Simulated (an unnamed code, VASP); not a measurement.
# SnS2 (Berndtite-2T): VASP beside the unnamed code, part 2 of 2

Aim: how closely do two programs agree when they are given the same cell, functional and k mesh? The cell is taken from a series of runs on this material, whose earlier steps may have relaxed, scaled, displaced or heated it; both programs get it as it stands.

VASP 6.6.1 and the unnamed code.

So far: Set-up; VASP: relaxation of cell and atoms, PBEsol, pair 1; the unnamed code: relaxation of cell and atoms, PBEsol, pair 1; Side by side.

### Step 5. The unnamed code: relaxation of cell and atoms, PBEsol, pair 2

Level of this step: the unnamed code beside VASP: Kohn-Sham DFT, plane waves, PBEsol (unnamed code).

The relaxed volume is the usual yardstick between codes: in a stiff, nearly cubic crystal its relative difference is about their pressure difference at one cell divided by the bulk modulus.

The cell is taken from a series of runs on this material, whose earlier steps may have relaxed, scaled, displaced or heated it; both programs get it as it stands.

File input.yaml:

```yaml
crystal:
  lattice:
    - [3.6511339377, 0.0, 0.0]
    - [-1.8255669688, 3.1619747427, 0.0]
    - [0.0, 0.0, 6.0675352681]
  atoms:
    - { symbol: Sn, position: [0.0, 0.0, 0.0] }
    - { symbol: S, position: [0.3333333333, 0.6666666667, 0.2429093971] }
    - { symbol: S, position: [0.6666666667, 0.3333333333, 0.7570906029] }
kpoints:
  mp_grid: { grid: [12, 12, 6] }
hamiltonian:
  xc: pbesol
  pseudopotentials: { kind: paw, paw: { folder: soft_1 }, xc_functional: pbe }
scf:
  occupations: { method: fixed }
output:
  forces: true
  stress: true
  eigenvalues: true
  write_density: true
  write_potential: true
  elf: true
  volumetric_format: npy
relax:
  adjacent_minimum: "off"
  f_tol: 0.001
  max_steps: 60
  cell: { stress_tol: 0.01 }
```

Command:

```
dft run input.yaml --threads 4 --pin off --max-ram 16384MiB --backend cpu --events-out ev --progress --plain --runs-dir out
```

Numbers of over 12 decimals in the logs are rounded to 6 here.

Output:

```text
[...]
Crystal: 3 atoms, lattice volume = 70.048 Å³
Basis set: ecut = 420 eV, 1341 PW (Γ), exchange–correlation on 50×50×90 points (8 copies of the dense FFT grid, shifted against one another)
Bands: 17, of which v1, the nominal top of the filled ones, is band 13 counted from 1 (12 counted from 0)
Symmetry: 12 space group operations
[...]
k-points: 100 of 864
[...]
--- Relaxed structure (1 steps of the walk, 1 accepted, 1 SCFs on fresh bases) ---
[...]
cell:  # Å, volume = 70.0484 Å³
    - [3.651134, -2.8867574130203652e-11, 0.0]
    - [-1.825567, 3.161975, 0.0]
    - [0.0, 0.0, 6.0675352681]
  atoms:
    - { symbol: Sn, position: [0.0, 0.0, 0.0] }
    - { symbol: S, position: [0.333333, 0.666667, 0.242909] }
    - { symbol: S, position: [0.666667, 0.333333, 0.7570906029] }
[key lines of the parts left out:]
SCF converged after 7 iterations
Free energy (F): -7720.903105 eV
Fermi energy:    5.956675 eV
P = ⅓ Tr σ = -0.0022 GPa (-0.022 kbar)
```

Wall time 2.2 s (4 threads of Intel Xeon 6975P-C (Granite Rapids), shared host); peak memory 0.49 GiB.

### Step 6. VASP: relaxation of cell and atoms, PBEsol, pair 2

The same cell, functional and mesh now go to VASP, with its own data sets.

File INCAR:

```
SYSTEM = SnS2
PREC = Accurate
ENCUT = 500
EDIFF = 1E-07
NELM = 120
ISMEAR = 0
SIGMA = 0.01
LREAL = .FALSE.
ALGO = Normal
GGA = PS
NBANDS = 19
LORBIT = 11
LWAVE = .FALSE.
LCHARG = .FALSE.
ISIF = 3
IBRION = 2
NSW = 80
EDIFFG = -0.005
LASPH = .TRUE.
GGA_COMPAT = .FALSE.
NELMIN = 4
EFERMI = MIDGAP
KPAR = 2
```

File POSCAR:

```
SnS2
1.0
    3.6511340000      0.0000000000      0.0000000000
   -1.8255670000      3.1619750000      0.0000000000
    0.0000000000      0.0000000000      6.0675350000
Sn S
1 2
Direct
    0.0000000000      0.0000000000      0.0000000000
    0.3333332806      0.6666665612      0.2429093528
    0.6666667194      0.3333334388      0.7570906472
```

File KPOINTS:

```
Automatic mesh
0
Gamma
12 12 6
0 0 0
```

Potentials, in the order of the species: Sn_d and S (PBE family, release 64).

Command:

```
mpirun -np 2 vasp_std
```

Output:

```text
[banner, memory and clock lines left out]
running    2 mpi-ranks, on    1 nodes
[...]
[... a notice as in an earlier step ...]

 LDA part: xc-table for (Slater+PW92), standard interpolation
 POSCAR, INCAR and KPOINTS ok, starting setup
[...]
entering main loop
       N       E                     dE             d eps       ncg     rms          rms(c)
DAV:   1     0.206749122755E+03    0.20675E+03   -0.12201E+04  3891   0.157E+03
DAV:   2     0.993975966190E+01   -0.19681E+03   -0.19063E+03  4071   0.398E+02
DAV:   3    -0.138297846373E+02   -0.23770E+02   -0.23131E+02  4742   0.121E+02
DAV:   4    -0.147064910894E+02   -0.87671E+00   -0.87502E+00  4724   0.241E+01
[...]
DAV:  12    -0.142722202072E+02   -0.12489E-05   -0.22200E-06  5015   0.110E-02    0.118E-02
DAV:  13    -0.142722214266E+02   -0.12195E-05   -0.20687E-06  4199   0.947E-03    0.273E-03
DAV:  14    -0.142722214290E+02   -0.23606E-08   -0.90723E-08  3801   0.199E-03
   1 F= -.14272221E+02 E0= -.14272221E+02  d E =-.142722E+02
[... from here on, the cycles between the ionic steps are left out ...]
   2 F= -.14272231E+02 E0= -.14272231E+02  d E =-.967379E-05
   3 F= -.14272237E+02 E0= -.14272237E+02  d E =-.154948E-04
   4 F= -.14272242E+02 E0= -.14272242E+02  d E =-.508569E-05
   5 F= -.14272243E+02 E0= -.14272243E+02  d E =-.654288E-05
[...]
reached required accuracy - stopping structural energy minimisation
```

From OUTCAR (step 6):

```text
  Total        0.0049358      0.0049358     -0.0088175      0.0000000      0.0000000      0.0000000
  in kB        0.1130366      0.1130366     -0.2019338      0.0000000      0.0000000      0.0000000
  external PRESSURE =       0.0080464 kB  Pullay stress =       0.0000000 kB

 POSITION                                       TOTAL-FORCE (eV/Angst)
 -----------------------------------------------------------------------------------
      3.64903      0.00000      0.00000        -0.000000     -0.000000      0.000000
      0.00000      2.10677      1.47448        -0.000000      0.000000      0.001746
      1.82452      1.05339      4.59236         0.000000      0.000000     -0.001746
 -----------------------------------------------------------------------------------
    total drift:                                0.000000     -0.000000     -0.000000

  FREE ENERGIE OF THE ION-ELECTRON SYSTEM (eV)
  ---------------------------------------------------
  free  energy   TOTEN  =       -14.2722434666 eV

  energy  without entropy=      -14.2722434666  energy(sigma->0) =      -14.27224347

[... 1 part as in an earlier step ...]

[... 3 further parts left out ...]
[key lines of the parts left out:]
E-fermi :   4.8966
```

### Step 7. Side by side

Compared:

```
                                         quantity  unnamed  VASP  difference
                                      volume (Å³)   70.05  69.96     +0.13 %
edge a after relaxation, in the typed setting (Å)   3.651  3.649     +0.06 %
edge c after relaxation, in the typed setting (Å)   6.067  6.067     +0.01 %
```

### Step 8. What came out

```json
{"difference in volume (relaxation of cell and atoms, PBEsol, pair 1)": "0.13 %", "difference in volume (relaxation of cell and atoms, PBEsol, pair 2)": "0.13 %"}
```

The difference in volume is 0.13 % (relaxation of cell and atoms, PBEsol, pair 1), within the 1.2 % picked in this series as the mark of a large difference, as far as the stopping tolerances let one tell. Such differences can come from data sets, numerical settings and the points named under the comparisons, not from the functional's error against experiment.

[Lines on the potential files, build, host, timing and source positions are cut from VASP's logs without a mark.]

[Logs are printed without paths, hosts, clocks, repeated set-up lines and the standing remarks that a program may print on its own settings, such as how far it seeks lower states.]

[Hosts, paths, dates, database ids (printed as entryN), source tags and the programs' standing remarks are cut or masked in the printed files.]

[VASP runs that did not converge can be left out without a line of their own.]
